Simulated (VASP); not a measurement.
# Hf5Pb (P4/mmm) in VASP: a series of runs, part 2 of 2

VASP 6.6.1. The steps go on from the part before.

**3. Single point, PBEsol**

This run uses another cell than the first one, of 21.13 Å³/atom, 1.028 times its volume.

Input file INCAR:

```
SYSTEM = Hf5Pb
  PREC = Accurate
  ENCUT = 520
  EDIFF = 1E-6
  ISMEAR = 0
  SIGMA = 0.1
  LREAL = .FALSE.
  LASPH = .TRUE.
  NELM = 100
  ALGO = Normal
  ISIF = 2
  LWAVE = .FALSE.
  LCHARG = .FALSE.
  GGA = PS
  NBANDS = 41
```

Input file KPOINTS:

```
regular mesh
0
G
  7 7 2
  0 0 0
```

Input file POSCAR:

```
Hf5Pb
1.0
    3.1048914458      0.0000000000      0.0000000000
    0.0000000000      3.1048914458      0.0000000000
    0.0000000000      0.0000000000     13.1522206292
Hf Pb
5 1
Direct
    0.5000000000      0.5000000000      0.3344822800
    0.5000000000      0.5000000000      0.6655177200
    0.0000000000      0.0000000000      0.1759868000
    0.0000000000      0.0000000000      0.8240132000
    0.0000000000      0.0000000000      0.5000000000
    0.5000000000      0.5000000000      0.0000000000
```

Potentials or basis: VASP PAW PBE potentials, release 64 (Hf_pv, Pb_d).

The run is started by

```
$ cat potpaw_PBE.64/Hf_pv/POTCAR potpaw_PBE.64/Pb_d/POTCAR > POTCAR
$ mpirun -np 1 vasp_std > vasp.out
```

OUTCAR:

```text
SYSTEM = Hf5Pb
   PREC = Accurate
   ENCUT = 520
   EDIFF = 1E-6
   ISMEAR = 0
   LREAL = .FALSE.
   LASPH = .TRUE.
   NELM = 100
   ISIF = 2
   GGA = PS

 ion  position               nearest neighbor table
   1  0.500  0.500  0.334-   3 3.03   3 3.03   3 3.03   3 3.03   5 3.09   5 3.09   5 3.09   5 3.09

   2  0.500  0.500  0.666-   4 3.03   4 3.03   4 3.03   4 3.03   5 3.09   5 3.09   5 3.09   5 3.09

   3  0.000  0.000  0.176-   1 3.03   1 3.03   1 3.03   1 3.03   6 3.19   6 3.19   6 3.19   6 3.19

   4  0.000  0.000  0.824-   2 3.03   2 3.03   2 3.03   2 3.03   6 3.19   6 3.19   6 3.19   6 3.19

   5  0.000  0.000  0.500-   1 3.09   2 3.09   1 3.09   2 3.09   1 3.09   2 3.09   1 3.09   2 3.09

   6  0.500  0.500  0.000-   3 3.19   4 3.19   3 3.19   4 3.19   3 3.19   4 3.19   3 3.19   4 3.19

  LATTYP: Found a simple tetragonal cell.
 ALAT       =     3.1048914458
 C/A-ratio  =     4.2359679425

  Lattice vectors:

 A1 = (   3.1048914458,   0.0000000000,   0.0000000000)
 A2 = (   0.0000000000,   3.1048914458,   0.0000000000)
 A3 = (   0.0000000000,   0.0000000000,  13.1522206292)

Analysis of symmetry for initial positions (statically):
=====================================================================
 Subroutine PRICEL returns:
 Original cell was already a primitive cell.

 Routine SETGRP: Setting up the symmetry group for a
 simple tetragonal supercell.

 Subroutine GETGRP returns: Found 16 space group operations
 (whereof 16 operations were pure point group operations)
 out of a pool of 16 trial point group operations.

The static configuration has the point symmetry D_4h.

Analysis of symmetry for dynamics (positions and initial velocities):
=====================================================================
 Subroutine PRICEL returns:
 Original cell was already a primitive cell.

 Routine SETGRP: Setting up the symmetry group for a
[... 130 lines left out ...]
  volume/ion in A,a.u.               =      21.13       142.61
  Fermi-wavevector in a.u.,A,eV,Ry     =   1.303479  2.463219 23.117096  1.699059
  Thomas-Fermi vector in A             =   2.434479
   LORBIT       =      0    0 simple, 1 ext, 2 COOP (PROOUT), +10 PAW based schemes
   GGA     = PS    functional components
   LHFCALC =     F    Hartree Fock is set to
   AEXX    =    0.0000 exact exchange contribution
   IVDW    =     0    specifies the selected vdW correction
   LEPSILON=     F    determine dielectric tensor
   LRPA    =     F    only Hartree local field effects (RPA)
 non-spin polarized calculation
 Gauss-broadening in eV      SIGMA  =   0.10
  energy-cutoff  :      520.00
  volume of cell :      126.79
 maximum number of plane-waves:      3426
 NGX is ok and might be reduce to    24
   NGX = 11   NGY = 11   NGZ = 49

 number of electron      64.0000001 magnetization

 Free energy of the ion-electron system (eV)
  ---------------------------------------------------
  ext. energy  EPLUGINS =         0.00000000
  ---------------------------------------------------
  free energy    TOTEN  =       -56.31301380 eV

  energy without entropy =      -56.26835757  energy(sigma->0) =      -56.29068569

 E-fermi :   6.2599     XC(G=0): -11.7404

 val. band max:        6.2571668289   @ k =   0.2857   0.1429   0.5000
 cond. band min:       6.2650830547   @ k =   0.2857   0.2857   0.5000
 fundamental gap:      0.0079162258
 Fermi energy:         6.2599094803

 k-point     1 :       0.0000    0.0000    0.0000
  band No.  band energies     occupation
      1     -24.5802      2.00000
      2     -24.5641      2.00000
      3     -24.1748      2.00000
      4     -24.1005      2.00000
      5     -24.1005      2.00000
      6     -24.0989      2.00000
[... 869 lines left out ...]
     40       9.0346      0.00000
     41      10.4974      0.00000

------------------------ aborting loop because EDIFF is reached ----------------------------------------

  FORCE on cell =-STRESS in cart. coord.  units (eV):
  Direction    XX          YY          ZZ          XY          YZ          ZX
  --------------------------------------------------------------------------------------
  -------------------------------------------------------------------------------------
  Total        3.9575481      3.9575481      5.2053088      0.0000000      0.0000000      0.0000000
  in kB       50.0086179     50.0086179     65.7756507      0.0000000      0.0000000      0.0000000
  external PRESSURE =      55.2642955 kB  Pullay stress =       0.0000000 kB

 VOLUME and BASIS-vectors are now :
 -----------------------------------------------------------------------------
  energy-cutoff  :      520.00
  volume of cell :      126.79
      direct lattice vectors                 reciprocal lattice vectors
     3.104891446  0.000000000  0.000000000     0.322072452  0.000000000  0.000000000
     0.000000000  3.104891446  0.000000000     0.000000000  0.322072452  0.000000000
     0.000000000  0.000000000 13.152220629     0.000000000  0.000000000  0.076032788

 POSITION                                       TOTAL-FORCE (eV/Angst)
 -----------------------------------------------------------------------------------
      1.55245      1.55245      4.39918         0.000000      0.000000      0.326532
      1.55245      1.55245      8.75304         0.000000      0.000000     -0.326532
      0.00000      0.00000      2.31462        -0.000000     -0.000000     -0.094161
      0.00000      0.00000     10.83760         0.000000     -0.000000      0.094161
      0.00000      0.00000      6.57611         0.000000     -0.000000      0.000000
      1.55245      1.55245      0.00000         0.000000     -0.000000      0.000000
 -----------------------------------------------------------------------------------
    total drift:                                0.000000     -0.000000     -0.000000

  FREE ENERGIE OF THE ION-ELECTRON SYSTEM (eV)
  ---------------------------------------------------
  free  energy   TOTEN  =       -56.3130138044 eV

  energy  without entropy=      -56.2683575720  energy(sigma->0) =      -56.29068569
```

OSZICAR:

```text
N       E                     dE             d eps       ncg     rms          rms(c)
DAV:   1     0.458960610172E+03    0.45896E+03   -0.33542E+04  1640   0.162E+03
DAV:   2    -0.204402007220E+02   -0.47940E+03   -0.45804E+03  1783   0.437E+02
DAV:   3    -0.572861846420E+02   -0.36846E+02   -0.34282E+02  2147   0.997E+01
[... 13 lines left out ...]
DAV:  17    -0.563130373506E+02    0.58948E-05   -0.92713E-06  2152   0.135E-02    0.936E-02
DAV:  18    -0.563130317977E+02    0.55528E-05   -0.27866E-06  1608   0.980E-03    0.750E-02
DAV:  19    -0.563130150246E+02    0.16773E-04   -0.58116E-05  2023   0.419E-02    0.958E-02
DAV:  20    -0.563130143075E+02    0.71712E-06   -0.10426E-05  2038   0.152E-02    0.899E-02
DAV:  21    -0.563130138044E+02    0.50308E-06   -0.46505E-07  1045   0.438E-03
   1 F= -.56313014E+02 E0= -.56290686E+02  d E =-.446562E-01
```

Wall time 88 s (1 thread of Intel Xeon Platinum 8488C (Sapphire Rapids), shared host); peak memory 0.27 GiB.

Results:

```
Free energy            : -56.3130 eV
Pressure               : 5.5 GPa
Largest force          : 0.327 eV/Å
Band gap on the k mesh : none (metal or under the smearing width)
```

Forces in eV/Å, atoms in the order of the input:
```
Hf   0.000  0.000  0.327
Hf   0.000  0.000 -0.327
Hf   0.000  0.000 -0.094
Hf   0.000  0.000  0.094
Hf   0.000  0.000  0.000
Pb   0.000  0.000  0.000
```

Caveat: the PAW data sets were made with another functional, which shifts forces and pressure a little.
